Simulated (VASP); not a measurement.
# Ti3H3Au (Pm-3n) in VASP: electric field gradients with r2SCAN

Aim: the electric field gradients of Ti3H3Au with r2SCAN.

Program: VASP 6.6.1. These are calculated values, not measurements. Logs are shortened: lines on timing, memory, paths and dates and some standing lists are left out, and cuts for length are marked.

### 1 The cell of the first run

The structure is cubic, space group Pm-3n (No. 223). The conventional cell has a = 5.274 Å, b = 5.274 Å, c = 5.274 Å, α = 90.00°, β = 90.00°, γ = 90.00°. Within 2.5 Å of Ti (site symmetry -4m2) lie 4 H at 1.86 Å. Within 2.5 Å of H (site symmetry -4m2) lie 4 Ti at 1.86 Å. Within 3.9 Å of Au (site symmetry m-3) lie 12 Ti at 2.95 Å and 12 H at 2.95 Å.

### 2 Electric field gradients, r2SCAN

POSCAR reads:

```
Ti3H3Au
1.0
    5.2741261233      0.0000000000      0.0000000000
    0.0000000000      5.2741261233      0.0000000000
    0.0000000000      0.0000000000      5.2741261233
Ti H Au
6 6 2
Direct
    0.0000000000      0.5000000000      0.7500000000
    0.5000000000      0.2500000000      0.0000000000
    0.7500000000      0.0000000000      0.5000000000
    0.0000000000      0.5000000000      0.2500000000
    0.5000000000      0.7500000000      0.0000000000
    0.2500000000      0.0000000000      0.5000000000
    0.5000000000      0.0000000000      0.7500000000
    0.0000000000      0.2500000000      0.5000000000
    0.7500000000      0.5000000000      0.0000000000
    0.5000000000      0.0000000000      0.2500000000
    0.0000000000      0.7500000000      0.5000000000
    0.2500000000      0.5000000000      0.0000000000
    0.5000000000      0.5000000000      0.5000000000
    0.0000000000      0.0000000000      0.0000000000
```

INCAR.step1 reads:

```
SYSTEM = Ti3H3Au
ALGO = Normal
EDIFF = 1E-4
ENCUT = 520
GGA = PE
ISMEAR = -1
LASPH = .True.
LCHARG = .False.
LREAL = .False.
LWAVE = .True.
NBANDS = 63
NELM = 100
PREC = Accurate
SIGMA = 0.05
```

INCAR.step2 reads:

```
SYSTEM = Ti3H3Au
ALGO = Normal
EDIFF = 1E-8
ENCUT = 520
ISIF = 2
ISMEAR = -1
ISTART = 1
LASPH = .True.
LCHARG = .False.
LEFG = .True.
LMIXTAU = .True.
LREAL = .False.
LWAVE = .False.
METAGGA = R2SCAN
NBANDS = 63
NELM = 100
PREC = Accurate
SIGMA = 0.05
```

KPOINTS reads:

```
k-points
0
Gamma
  6 6 6
  0 0 0
```

Potentials or basis: VASP PAW PBE potentials, release 64 (Ti_sv, H, Au).

Command:

```bash
cat potpaw_PBE.64/Ti_sv/POTCAR potpaw_PBE.64/H/POTCAR potpaw_PBE.64/Au/POTCAR > POTCAR
cp INCAR.step1 INCAR
mpirun -np 1 vasp_std > vasp.out
cp INCAR.step2 INCAR
mpirun -np 1 vasp_std > vasp.out
```

OUTCAR:

```text
SYSTEM = Ti3H3Au
   EDIFF = 1E-8
   ENCUT = 520
   ISIF = 2
   ISMEAR = -1
   ISTART = 1
   LASPH = .True.
   LREAL = .False.
   METAGGA = R2SCAN
   NELM = 100
   PREC = Accurate

 ion  position               nearest neighbor table
   1  0.000  0.500  0.750-   8 1.86   9 1.86  11 1.86  12 1.86   4 2.64   4 2.64  14 2.95  13 2.95
                            14 2.95  13 2.95
   2  0.500  0.250  0.000-   7 1.86   9 1.86  10 1.86  12 1.86   5 2.64   5 2.64  14 2.95  13 2.95
                            13 2.95  14 2.95
   3  0.750  0.000  0.500-   7 1.86   8 1.86  10 1.86  11 1.86   6 2.64   6 2.64  14 2.95  14 2.95
                            13 2.95  13 2.95
   4  0.000  0.500  0.250-   8 1.86   9 1.86  11 1.86  12 1.86   1 2.64   1 2.64  14 2.95  13 2.95
                            14 2.95  13 2.95
   5  0.500  0.750  0.000-   7 1.86   9 1.86  10 1.86  12 1.86   2 2.64   2 2.64  14 2.95  13 2.95
                            13 2.95  14 2.95
   6  0.250  0.000  0.500-   7 1.86   8 1.86  10 1.86  11 1.86   3 2.64   3 2.64  14 2.95  14 2.95
                            13 2.95  13 2.95
   7  0.500  0.000  0.750-   2 1.86   3 1.86   5 1.86   6 1.86
   8  0.000  0.250  0.500-   1 1.86   3 1.86   4 1.86   6 1.86
   9  0.750  0.500  0.000-   1 1.86   2 1.86   4 1.86   5 1.86
  10  0.500  0.000  0.250-   2 1.86   3 1.86   5 1.86   6 1.86
  11  0.000  0.750  0.500-   1 1.86   3 1.86   4 1.86   6 1.86
  12  0.250  0.500  0.000-   1 1.86   2 1.86   4 1.86   5 1.86
  13  0.500  0.500  0.500-   1 2.95   2 2.95   3 2.95   4 2.95   5 2.95   6 2.95   2 2.95   5 2.95
                             3 2.95   6 2.95   1 2.95   4 2.95
  14  0.000  0.000  0.000-   1 2.95   2 2.95   3 2.95   4 2.95   5 2.95   6 2.95   3 2.95   6 2.95
                             1 2.95   4 2.95   2 2.95   5 2.95

  LATTYP: Found a simple cubic cell.
 ALAT       =     5.2741261233

  Lattice vectors:

 A1 = (   5.2741261233,   0.0000000000,   0.0000000000)
 A2 = (   0.0000000000,   5.2741261233,   0.0000000000)
 A3 = (   0.0000000000,   0.0000000000,   5.2741261233)

Analysis of symmetry for initial positions (statically):
=====================================================================
 Subroutine PRICEL returns:
 Original cell was already a primitive cell.

 Routine SETGRP: Setting up the symmetry group for a
 simple cubic supercell.

 Subroutine GETGRP returns: Found 48 space group operations
 (whereof 24 operations were pure point group operations)
 out of a pool of 48 trial point group operations.

The static configuration has the point symmetry T_h .
 The point group associated with its full space group is O_h .

Analysis of symmetry for dynamics (positions and initial velocities):
=====================================================================
 Subroutine PRICEL returns:
 Original cell was already a primitive cell.

 Routine SETGRP: Setting up the symmetry group for a
 simple cubic supercell.

 Subroutine GETGRP returns: Found 48 space group operations
 (whereof 24 operations were pure point group operations)
 out of a pool of 48 trial point group operations.

The dynamic configuration has the point symmetry T_h .
 The point group associated with its full space group is O_h .

 Subroutine INISYM returns: Found 48 space group operations
 (whereof 24 operations are pure point group operations),
 and found     1 'primitive' translations

----------------------------------------------------------------------------------------

                                     Primitive cell

  volume of cell :     146.7072

  direct lattice vectors                    reciprocal lattice vectors
     5.274126123  0.000000000  0.000000000     0.189604870  0.000000000  0.000000000
     0.000000000  5.274126123  0.000000000     0.000000000  0.189604870  0.000000000
     0.000000000  0.000000000  5.274126123     0.000000000  0.000000000  0.189604870

  length of vectors
     5.274126123  5.274126123  5.274126123     0.189604870  0.189604870  0.189604870

  position of ions in fractional coordinates (direct lattice)
     0.000000000  0.500000000  0.750000000
     0.500000000  0.250000000  0.000000000
     0.750000000  0.000000000  0.500000000
     0.000000000  0.500000000  0.250000000
     0.500000000  0.750000000  0.000000000
     0.250000000  0.000000000  0.500000000
     0.500000000  0.000000000  0.750000000
     0.000000000  0.250000000  0.500000000
     0.750000000  0.500000000  0.000000000
     0.500000000  0.000000000  0.250000000
     0.000000000  0.750000000  0.500000000
     0.250000000  0.500000000  0.000000000
     0.500000000  0.500000000  0.500000000
     0.000000000  0.000000000  0.000000000

  ion indices of the primitive-cell ions
   primitive index   ion index
                 1           1
                 2           2
[... 95 lines left out ...]
   EFERMI_NEDOS =   21; number of points for ismear=-14 and -15
   IALGO  =     38    algorithm
   IMIX   =      4    mixing-type and parameters
     AMIX     =   0.40;   BMIX     =  1.00
     AMIX_MAG =   1.60;   BMIX_MAG =  1.00
  volume/ion in A,a.u.               =      10.48        70.72
  Fermi-wavevector in a.u.,A,eV,Ry     =   1.440758  2.722638 28.242744  2.075783
  Thomas-Fermi vector in A             =   2.559466
   LORBIT       =      0    0 simple, 1 ext, 2 COOP (PROOUT), +10 PAW based schemes
   METAGGA = R2SCAN    functional components
   LHFCALC =     F    Hartree Fock is set to
   AEXX    =    0.0000 exact exchange contribution
   IVDW    =     0    specifies the selected vdW correction
   LEPSILON=     F    determine dielectric tensor
   LRPA    =     F    only Hartree local field effects (RPA)
 non-spin polarized calculation
  energy-cutoff  :      520.00
  volume of cell :      146.71
 maximum number of plane-waves:      3976
 NGX is ok and might be reduce to    40
   NGX = 19   NGY = 19   NGZ = 19

 number of electron      99.9999961 magnetization

 Free energy of the ion-electron system (eV)
  ---------------------------------------------------
  ext. energy  EPLUGINS =         0.00000000
  ---------------------------------------------------
  free energy    TOTEN  =      -206.78721905 eV

  energy without entropy =     -206.74003001  energy(sigma->0) =     -206.76362453

 E-fermi :   8.6797     XC(G=0): -12.8859

 val. band max:        8.6680570429   @ k =   0.5000   0.3333   0.0000
 cond. band min:       8.6857621361   @ k =   0.5000   0.5000   0.0000
 fundamental gap:      0.0177050932
 Fermi energy:         8.6797369502

 k-point     1 :       0.0000    0.0000    0.0000
  band No.  band energies     occupation
      1     -50.7236      2.00000
      2     -50.6841      2.00000
      3     -50.6841      2.00000
      4     -50.5662      2.00000
      5     -50.5662      2.00000
      6     -50.5662      2.00000
[... 1289 lines left out ...]
     61      10.7367      0.00000
     62      10.7367      0.00000
 [bands above 62 left out]

------------------------ aborting loop because EDIFF is reached ----------------------------------------

  FORCE on cell =-STRESS in cart. coord.  units (eV):
  Direction    XX          YY          ZZ          XY          YZ          ZX
  --------------------------------------------------------------------------------------
  -------------------------------------------------------------------------------------
  Total        0.0441999      0.0441999      0.0441999      0.0000000      0.0000000      0.0000000
  in kB        0.4827036      0.4827036      0.4827036      0.0000000      0.0000000      0.0000000
  external PRESSURE =       0.4827036 kB  Pullay stress =       0.0000000 kB

 VOLUME and BASIS-vectors are now :
 -----------------------------------------------------------------------------
  energy-cutoff  :      520.00
  volume of cell :      146.71
      direct lattice vectors                 reciprocal lattice vectors
     5.274126123  0.000000000  0.000000000     0.189604870  0.000000000  0.000000000
     0.000000000  5.274126123  0.000000000     0.000000000  0.189604870  0.000000000
     0.000000000  0.000000000  5.274126123     0.000000000  0.000000000  0.189604870

 POSITION                                       TOTAL-FORCE (eV/Angst)
 -----------------------------------------------------------------------------------
      0.00000      2.63706      3.95559        -0.000000      0.000000      0.000000
      2.63706      1.31853      0.00000         0.000000     -0.000000     -0.000000
      3.95559      0.00000      2.63706        -0.000000      0.000000     -0.000000
      0.00000      2.63706      1.31853         0.000000     -0.000000      0.000000
      2.63706      3.95559      0.00000        -0.000000     -0.000000      0.000000
      1.31853      0.00000      2.63706         0.000000     -0.000000     -0.000000
      2.63706      0.00000      3.95559        -0.000000     -0.000000      0.000000
      0.00000      1.31853      2.63706        -0.000000      0.000000      0.000000
      3.95559      2.63706      0.00000        -0.000000     -0.000000      0.000000
      2.63706      0.00000      1.31853        -0.000000     -0.000000      0.000000
      0.00000      3.95559      2.63706        -0.000000     -0.000000      0.000000
      1.31853      2.63706      0.00000         0.000000     -0.000000      0.000000
      2.63706      2.63706      2.63706        -0.000000     -0.000000      0.000000
      0.00000      0.00000      0.00000        -0.000000     -0.000000      0.000000
 -----------------------------------------------------------------------------------
    total drift:                                0.000000     -0.000000      0.000000

  FREE ENERGIE OF THE ION-ELECTRON SYSTEM (eV)
  ---------------------------------------------------
  free  energy   TOTEN  =      -206.7872190541 eV

  energy  without entropy=     -206.7400300068  energy(sigma->0) =     -206.76362453

 Electric field gradients (V/A^2)
---------------------------------------------------------------------
 ion       V_xx      V_yy      V_zz      V_xy      V_xz      V_yz
---------------------------------------------------------------------
   1      22.451    22.451   -44.902    -0.000     0.000     0.000
   2      22.451   -44.902    22.451     0.000     0.000    -0.000
   3     -44.902    22.451    22.451     0.000     0.000     0.000
   4      22.451    22.451   -44.902     0.000     0.000     0.000
   5      22.451   -44.902    22.451     0.000     0.000    -0.000
   6     -44.902    22.451    22.451     0.000     0.000     0.000
   7      -1.610    -1.610     3.219     0.000     0.000    -0.000
   8      -1.610     3.219    -1.610    -0.000     0.000     0.000
   9       3.219    -1.610    -1.610     0.000    -0.000     0.000
  10      -1.610    -1.610     3.219     0.000     0.000     0.000
  11      -1.610     3.219    -1.610    -0.000     0.000     0.000
  12       3.219    -1.610    -1.610     0.000    -0.000     0.000
  13      -0.000    -0.000    -0.000     0.000    -0.000    -0.000
  14       0.000    -0.000    -0.000     0.000    -0.000     0.000
---------------------------------------------------------------------

 Electric field gradients after diagonalization (V/A^2)
 (convention: |V_zz| > |V_xx| > |V_yy|)
----------------------------------------------------------------------
 ion       V_xx      V_yy      V_zz     asymmetry (V_yy - V_xx)/ V_zz
----------------------------------------------------------------------
   1      22.451    22.451   -44.902       0.000
   2      22.451    22.451   -44.902       0.000
   3      22.451    22.451   -44.902       0.000
   4      22.451    22.451   -44.902       0.000
   5      22.451    22.451   -44.902       0.000
   6      22.451    22.451   -44.902       0.000
   7      -1.610    -1.610     3.219       0.000
   8      -1.610    -1.610     3.219       0.000
   9      -1.610    -1.610     3.219       0.000
  10      -1.610    -1.610     3.219       0.000
  11      -1.610    -1.610     3.219       0.000
  12      -1.610    -1.610     3.219       0.000
  13      -0.000    -0.000    -0.000      -0.933
  14       0.000    -0.000    -0.000       0.890
----------------------------------------------------------------------

           NMR quadrupolar parameters

 Cq : quadrupolar parameter    Cq=e*Q*V_zz/h
 eta: asymmetry parameters     (V_yy - V_xx)/ V_zz
 Q  : nuclear electric quadrupole moment in mb (millibarn)
----------------------------------------------------------------------
 ion       Cq(MHz)       eta       Q (mb)
----------------------------------------------------------------------
   1      -0.109       0.000       1.000
   2      -0.109       0.000       1.000
   3      -0.109       0.000       1.000
   4      -0.109       0.000       1.000
   5      -0.109       0.000       1.000
   6      -0.109       0.000       1.000
   7       0.008       0.000       1.000
   8       0.008       0.000       1.000
   9       0.008       0.000       1.000
  10       0.008       0.000       1.000
  11       0.008       0.000       1.000
  12       0.008       0.000       1.000
  13      -0.000      -0.933       1.000
  14      -0.000       0.890       1.000
----------------------------------------------------------------------
```

Wall time 19 min (1 thread of AMD EPYC 7R43 (Zen 3), shared host); peak memory 0.31 GiB.

Results:

| Property | Result |
| --- | --- |
| Free energy | -206.7872 eV |
| Pressure | 0.0 GPa |
| Band gap on the k mesh | zero (bands 50 and 51 overlap by 1.07 eV) |
| Largest electric field gradient by atom | Ti -44.9; H +3.2; Au -0.0, +0.0 V/Å² |

Levels at points of the mesh, in eV from the Fermi level:
```tsv
k point	band 47	band 48	band 49	band 50	band 51	band 52	band 53	band 54
(0.00, 0.00, 0.00)	-1.48	-1.48	-0.88	-0.88	-0.48	0.52	0.52	0.52
(0.50, 0.00, 0.00)	-0.97	-0.97	-0.19	-0.19	0.21	0.21	0.23	0.23
(0.50, 0.50, 0.00)	-1.05	0.01	0.14	0.53	0.53	0.64	0.64	0.85
(0.50, 0.50, 0.50)	-1.28	-1.28	0.59	0.59	0.59	0.59	0.59	0.59
```

Electric field gradients, principal values (V/Å²):
| atom | least | middle | greatest (by size) |
| --- | --- | --- | --- |
| 1 Ti | 22.451 | 22.451 | -44.902 |
| 2 Ti | 22.451 | 22.451 | -44.902 |
| 3 Ti | 22.451 | 22.451 | -44.902 |
| 4 Ti | 22.451 | 22.451 | -44.902 |
| 5 Ti | 22.451 | 22.451 | -44.902 |
| 6 Ti | 22.451 | 22.451 | -44.902 |
| 7 H | -1.610 | -1.610 | 3.219 |
| 8 H | -1.610 | -1.610 | 3.219 |
| 9 H | -1.610 | -1.610 | 3.219 |
| 10 H | -1.610 | -1.610 | 3.219 |
| 11 H | -1.610 | -1.610 | 3.219 |
| 12 H | -1.610 | -1.610 | 3.219 |
| 13 Au | 0.000 | 0.000 | 0.000 |
| 14 Au | 0.000 | 0.000 | 0.000 |

Caveat: without QUAD_EFG the Cq values of the log hold for a quadrupole moment of 1 mb, not for the nuclei; the PAW data sets were made with another functional, which shifts forces and pressure a little; spin-orbit coupling is left out, which moves the levels of the heavy elements.
